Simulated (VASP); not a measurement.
# CaFe2P2 (I4/mmm) in VASP: further runs

Runs on CaFe2P2. Level: PBEsol. Tasks: single point.

Everything below comes from runs of VASP 6.6.1. Logs are shortened: lines on timing, memory, paths and dates and some standing lists are left out, and cuts for length are marked.

### 1 The cell of the first run

The structure is tetragonal, space group I4/mmm (No. 139). The conventional cell has a = 3.820 Å, b = 3.820 Å, c = 10.421 Å, α = 90.00°, β = 90.00°, γ = 90.00°. Within 4.1 Å of Ca (site symmetry 4/mmm) lie 10 P at 3.11 to 3.68 Å and 8 Fe at 3.23 Å and 4 Ca at 3.82 Å. Fe (site symmetry -4m2) has 4 P at 2.19 Å and 4 Fe at 2.70 Å within 2.9 Å. P (site symmetry 4mm) has 4 Fe at 2.19 Å within 2.9 Å.

### 2 Single point, PBEsol (15.21 Å³/atom)

INCAR

```
SYSTEM = CaFe2P2
ALGO = Normal
EDIFF = 1E-6
ENCUT = 690
GGA = PS
GGA_COMPAT = .False.
ISIF = 2
ISMEAR = 0
LASPH = .True.
LCHARG = .False.
LREAL = .False.
LWAVE = .False.
NBANDS = 34
NELM = 120
PREC = Accurate
SIGMA = 0.1
```

KPOINTS

```
k-points
0
Gamma
  14 14 14
  0 0 0
```

POSCAR

```
CaFe2P2
1.0
   -1.9099521536      1.9099521536      5.2105612353
    1.9099521536     -1.9099521536      5.2105612353
    1.9099521536      1.9099521536     -5.2105612353
Ca Fe P
1 2 2
Direct
    0.0000000000      0.0000000000      0.0000000000
    0.7500000000      0.2500000000      0.5000000000
    0.2500000000      0.7500000000      0.5000000000
    0.3527851153      0.3527851153      0.0000000000
    0.6472148847      0.6472148847      0.0000000000
```

Potentials or basis: VASP PAW PBE potentials, release 64 (Ca_sv, Fe_sv, P).

Run with:

```
$ cat potpaw_PBE.64/Ca_sv/POTCAR potpaw_PBE.64/Fe_sv/POTCAR potpaw_PBE.64/P/POTCAR > POTCAR
$ mpirun -np 1 vasp_std > vasp.out
```

OUTCAR:

```text
SYSTEM = CaFe2P2
   EDIFF = 1E-6
   ENCUT = 690
   GGA = PS
   ISIF = 2
   ISMEAR = 0
   LASPH = .True.
   LREAL = .False.
   NELM = 120
   PREC = Accurate

 ion  position               nearest neighbor table
   1  0.000  0.000  0.000-
   2  0.750  0.250  0.500-   4 2.19   5 2.19   4 2.19   5 2.19
   3  0.250  0.750  0.500-   4 2.19   5 2.19   4 2.19   5 2.19
   4  0.353  0.353  0.000-   2 2.19   3 2.19   3 2.19   2 2.19
   5  0.647  0.647  0.000-   3 2.19   2 2.19   2 2.19   3 2.19

  LATTYP: Found a body centered tetragonal cell.
 ALAT       =     3.8199043072
 C/A-ratio  =     2.7281108720

  Lattice vectors:

 A1 = (  -1.9099521536,   1.9099521536,   5.2105612353)
 A2 = (   1.9099521536,  -1.9099521536,   5.2105612353)
 A3 = (   1.9099521536,   1.9099521536,  -5.2105612353)

Analysis of symmetry for initial positions (statically):
=====================================================================
 Subroutine PRICEL returns:
 Original cell was already a primitive cell.

 Routine SETGRP: Setting up the symmetry group for a
 body centered tetragonal supercell.

 Subroutine GETGRP returns: Found 16 space group operations
 (whereof 16 operations were pure point group operations)
 out of a pool of 16 trial point group operations.

The static configuration has the point symmetry D_4h.

Analysis of symmetry for dynamics (positions and initial velocities):
=====================================================================
 Subroutine PRICEL returns:
 Original cell was already a primitive cell.

 Routine SETGRP: Setting up the symmetry group for a
 body centered tetragonal supercell.

 Subroutine GETGRP returns: Found 16 space group operations
 (whereof 16 operations were pure point group operations)
 out of a pool of 16 trial point group operations.

The dynamic configuration has the point symmetry D_4h.

 Subroutine INISYM returns: Found 16 space group operations
 (whereof 16 operations are pure point group operations),
 and found     1 'primitive' translations

----------------------------------------------------------------------------------------

                                     Primitive cell

  volume of cell :      76.0308

[... 85 lines left out ...]
   PREC   = accura    normal or accurate (medium, high low for compatibility)
   ISTART =      0    job   : 0-new  1-cont  2-samecut
   ICHARG =      2    charge: 1-file 2-atom 10-const
   ISPIN  =      1    spin polarized calculation?
   LNONCOLLINEAR =      F non collinear calculations
   LSORBIT =      F    spin-orbit coupling
   LASPH  =      T    aspherical Exc in radial PAW
   ENCUT  =  690.0 eV  50.71 Ry    7.12 a.u.  12.57 12.57 12.57*2*pi/ulx,y,z
   NELM   =    120;   NELMIN=  2; NELMDL= -5     # of ELM steps
   EDIFF  = 0.1E-05   stopping-criterion for ELM
   LREAL  =      F    real-space projection
   EDIFFG = 0.1E-04   stopping-criterion for IOM
   NSW    =      0    number of steps for IOM
   IBRION =     -1    ionic relax: 0-MD 1-quasi-New 2-CG
   NFREE  =      0    steps in history (QN), initial steepest desc. (CG)
   ISIF   =      2    stress and relaxation
   ISYM   =      2    0-nonsym 1-usesym 2-fastsym
   POTIM  = 0.5000    time-step for ionic-motion
   TEBEG  =    0.0;   TEEND  =   0.0 temperature during run
   PSTRESS=    0.0 pullay stress
   NELECT =      52.0000    total number of electrons
   NUPDOWN=      -1.0000    fix difference up-down
   EMIN   =  10.00;   EMAX   =-10.00  energy-range for DOS
   EFERMI =   0.00;   METHOD = LEGACY
   ISMEAR =     0;   SIGMA  =   0.10  broadening in eV -4-tet -1-fermi 0-gaus
   EFERMI_NEDOS =   21; number of points for ismear=-14 and -15
   IALGO  =     38    algorithm
   IMIX   =      4    mixing-type and parameters
     AMIX     =   0.40;   BMIX     =  1.00
     AMIX_MAG =   1.60;   BMIX_MAG =  1.00
  volume/ion in A,a.u.               =      15.21       102.62
  Fermi-wavevector in a.u.,A,eV,Ry     =   1.442379  2.725701 28.306347  2.080458
  Thomas-Fermi vector in A             =   2.560906
   LORBIT       =      0    0 simple, 1 ext, 2 COOP (PROOUT), +10 PAW based schemes
   GGA     = PS    functional components
   LHFCALC =     F    Hartree Fock is set to
   AEXX    =    0.0000 exact exchange contribution
   IVDW    =     0    specifies the selected vdW correction
   LEPSILON=     F    determine dielectric tensor
   LRPA    =     F    only Hartree local field effects (RPA)
 non-spin polarized calculation
 Gauss-broadening in eV      SIGMA  =   0.10
  energy-cutoff  :      690.00
  volume of cell :       76.03
 maximum number of plane-waves:      3154
   NGX = 25   NGY = 25   NGZ = 25

 number of electron      52.0000011 magnetization

 Free energy of the ion-electron system (eV)
  ---------------------------------------------------
  ext. energy  EPLUGINS =         0.00000000
  ---------------------------------------------------
  free energy    TOTEN  =       -36.37251785 eV

  energy without entropy =      -36.36153873  energy(sigma->0) =      -36.36702829

 E-fermi :   8.4604     XC(G=0): -11.5172

 val. band max:        8.4591706044   @ k =   0.5000   0.5000   0.5000
 cond. band min:       8.4627984521   @ k =   0.4286   0.4286   0.0000
 fundamental gap:      0.0036278477
 Fermi energy:         8.4604012968

 k-point     1 :       0.0000    0.0000    0.0000
  band No.  band energies     occupation
      1     -77.9756      2.00000
      2     -77.9524      2.00000
      3     -44.3523      2.00000
      4     -44.3523      2.00000
      5     -44.2405      2.00000
      6     -44.2405      2.00000
[... 877 lines left out ...]
     33      12.8687      0.00000
     34      12.8888      0.00000

 [... further k-points ...]
[... 5 lines left out ...]
  --------------------------------------------------------------------------------------
  -------------------------------------------------------------------------------------
  Total       -3.1128475     -3.1128475     -3.0196037      0.0000000      0.0000000      0.0000000
  in kB      -65.5962420    -65.5962420    -63.6313387      0.0000000      0.0000000      0.0000000
  external PRESSURE =     -64.9412742 kB  Pullay stress =       0.0000000 kB

 VOLUME and BASIS-vectors are now :
 -----------------------------------------------------------------------------
  energy-cutoff  :      690.00
  volume of cell :       76.03
      direct lattice vectors                 reciprocal lattice vectors
    -1.909952154  1.909952154  5.210561235     0.000000000  0.261786663  0.095958953
     1.909952154 -1.909952154  5.210561235     0.261786663  0.000000000  0.095958953
     1.909952154  1.909952154 -5.210561235     0.261786663  0.261786663  0.000000000

 POSITION                                       TOTAL-FORCE (eV/Angst)
 -----------------------------------------------------------------------------------
      0.00000      0.00000      0.00000        -0.000000     -0.000000      0.000000
      0.00000      1.90995      2.60528        -0.000000     -0.000000      0.000000
      1.90995      0.00000      2.60528        -0.000000     -0.000000      0.000000
      0.00000      0.00000      3.67642         0.000000      0.000000     -0.028431
      0.00000      0.00000      6.74471        -0.000000     -0.000000      0.028431
 -----------------------------------------------------------------------------------
    total drift:                               -0.000000      0.000000      0.000000

  FREE ENERGIE OF THE ION-ELECTRON SYSTEM (eV)
  ---------------------------------------------------
  free  energy   TOTEN  =       -36.3725178549 eV

  energy  without entropy=      -36.3615387329  energy(sigma->0) =      -36.36702829
```

OSZICAR:

```text
N       E                     dE             d eps       ncg     rms          rms(c)
DAV:   1     0.100734568680E+04    0.10073E+04   -0.33768E+04 16592   0.227E+03
DAV:   2     0.536948199720E+02   -0.95365E+03   -0.93085E+03 16592   0.760E+02
DAV:   3    -0.354561884107E+02   -0.89151E+02   -0.86789E+02 22760   0.251E+02
DAV:   4    -0.403876853645E+02   -0.49315E+01   -0.48643E+01 27094   0.732E+01
DAV:   5    -0.406386250803E+02   -0.25094E+00   -0.24996E+00 26798   0.127E+01    0.255E+01
DAV:   6    -0.510466326536E+02   -0.10408E+02   -0.12637E+02 25000   0.127E+02    0.487E+01
DAV:   7    -0.362278625036E+02    0.14819E+02   -0.57445E+01 24194   0.925E+01    0.761E+00
DAV:   8    -0.364604571805E+02   -0.23259E+00   -0.48525E+00 24972   0.129E+01    0.313E+00
DAV:   9    -0.363761023617E+02    0.84355E-01   -0.41021E-01 27506   0.547E+00    0.151E+00
DAV:  10    -0.363736422953E+02    0.24601E-02   -0.36826E-02 25264   0.119E+00    0.906E-01
DAV:  11    -0.363727366427E+02    0.90565E-03   -0.35072E-03 29040   0.430E-01    0.413E-01
DAV:  12    -0.363725182032E+02    0.21844E-03   -0.73657E-04 23448   0.190E-01    0.125E-01
DAV:  13    -0.363725192377E+02   -0.10345E-05   -0.78609E-05 24186   0.684E-02    0.452E-02
DAV:  14    -0.363725180478E+02    0.11899E-05   -0.22213E-05 26104   0.509E-02    0.142E-02
DAV:  15    -0.363725178549E+02    0.19290E-06   -0.20268E-06 16856   0.162E-02
   1 F= -.36372518E+02 E0= -.36367028E+02  d E =-.109791E-01
```

Run time: 21 min. Hardware: 1 thread of Intel Xeon 6975P-C (Granite Rapids), shared host; peak memory 1 GiB.

Results:

```
Free energy            : -36.3725 eV
Pressure               : -6.5 GPa
Largest force          : 0.028 eV/Å
Band gap on the k mesh : zero (bands 26 and 27 overlap by 1.36 eV)
```

Forces on the atoms (eV/Å):
```
Ca   0.000  0.000  0.000
Fe   0.000  0.000  0.000
Fe   0.000  0.000  0.000
P    0.000  0.000 -0.028
P    0.000  0.000  0.028
```

Stress tensor (GPa, compression positive):
```
-6.56  0.00  0.00
 0.00 -6.56  0.00
 0.00  0.00 -6.36
```

Caveat: the cell stands under tension; the PAW data sets were made with another functional, which shifts forces and pressure a little; the run has no spin polarisation.

### 3 Single point, PBEsol (12.16 Å³/atom)

This run uses another cell than the first one, of 12.16 Å³/atom.

INCAR

```
  PREC = Accurate
  ENCUT = 690
  EDIFF = 1E-6
  ISMEAR = 0
  SIGMA = 0.1
  LREAL = False
  LASPH = True
  NELM = 120
  ALGO = Normal
  ISIF = 2
  LWAVE = False
  LCHARG = False
  GGA = PS
  NBANDS = 34
  GGA_COMPAT = False
```

KPOINTS

```
Automatic mesh
0
Gamma
  14 14 14
```

POSCAR

```
CaFe2P2
1.0
   -1.8393007585      1.8393007585      4.4948372045
    1.8393007585     -1.8393007585      4.4948372045
    1.8393007585      1.8393007585     -4.4948372045
Ca Fe P
1 2 2
Direct
    0.0000000000      0.0000000000      0.0000000000
    0.7500000000      0.2500000000      0.5000000000
    0.2500000000      0.7500000000      0.5000000000
    0.3704470551      0.3704470551      0.0000000000
    0.6295529449      0.6295529449      0.0000000000
```

Potentials or basis: VASP PAW PBE potentials, release 64 (Ca_sv, Fe_sv, P).

Run with:

```
$ cat potpaw_PBE.64/Ca_sv/POTCAR potpaw_PBE.64/Fe_sv/POTCAR potpaw_PBE.64/P/POTCAR > POTCAR
$ mpirun -np 1 vasp_std > vasp.out
```

Run time: 10 min. Hardware: 1 thread of Intel Xeon 6975P-C (Granite Rapids), shared host; peak memory 0.84 GiB.

The run converged. Its results:

| Quantity | Value |
| --- | --- |
| Free energy | -36.0633 eV |
| Pressure | 20.5 GPa |
| Largest force | 0.030 eV/Å |
| Band gap on the k mesh | zero (bands 26 and 27 overlap by 1.54 eV) |

Forces on the atoms (eV/Å):
```
Ca   0.000  0.000  0.000
Fe   0.000  0.000  0.000
Fe   0.000  0.000  0.000
P    0.000  0.000 -0.030
P    0.000  0.000  0.030
```

Levels at points of the mesh, in eV from the Fermi level:
```tsv
k point	band 22	band 23	band 24	band 25	band 26	band 27	band 28	band 29	band 30	band 31
(0.00, 0.00, 0.00)	-1.03	-0.91	-0.36	-0.28	-0.28	0.43	0.80	2.12	2.12	4.52
(0.50, 0.00, 0.00)	-1.80	-1.66	-1.62	-1.14	-0.57	0.61	1.89	2.50	3.08	4.19
(0.50, 0.50, 0.00)	-2.42	-1.93	-1.10	-0.82	-0.64	-0.59	1.01	1.23	2.20	5.61
(0.50, 0.50, 0.50)	-2.17	-0.24	0.01	0.01	0.03	0.80	2.32	3.39	4.13	4.28
```

Caveat: the cell stands under pressure; the PAW data sets were made with another functional, which shifts forces and pressure a little; the run has no spin polarisation. Spin polarisation is off, so any magnetic state and its effect on volume and gap are missing.
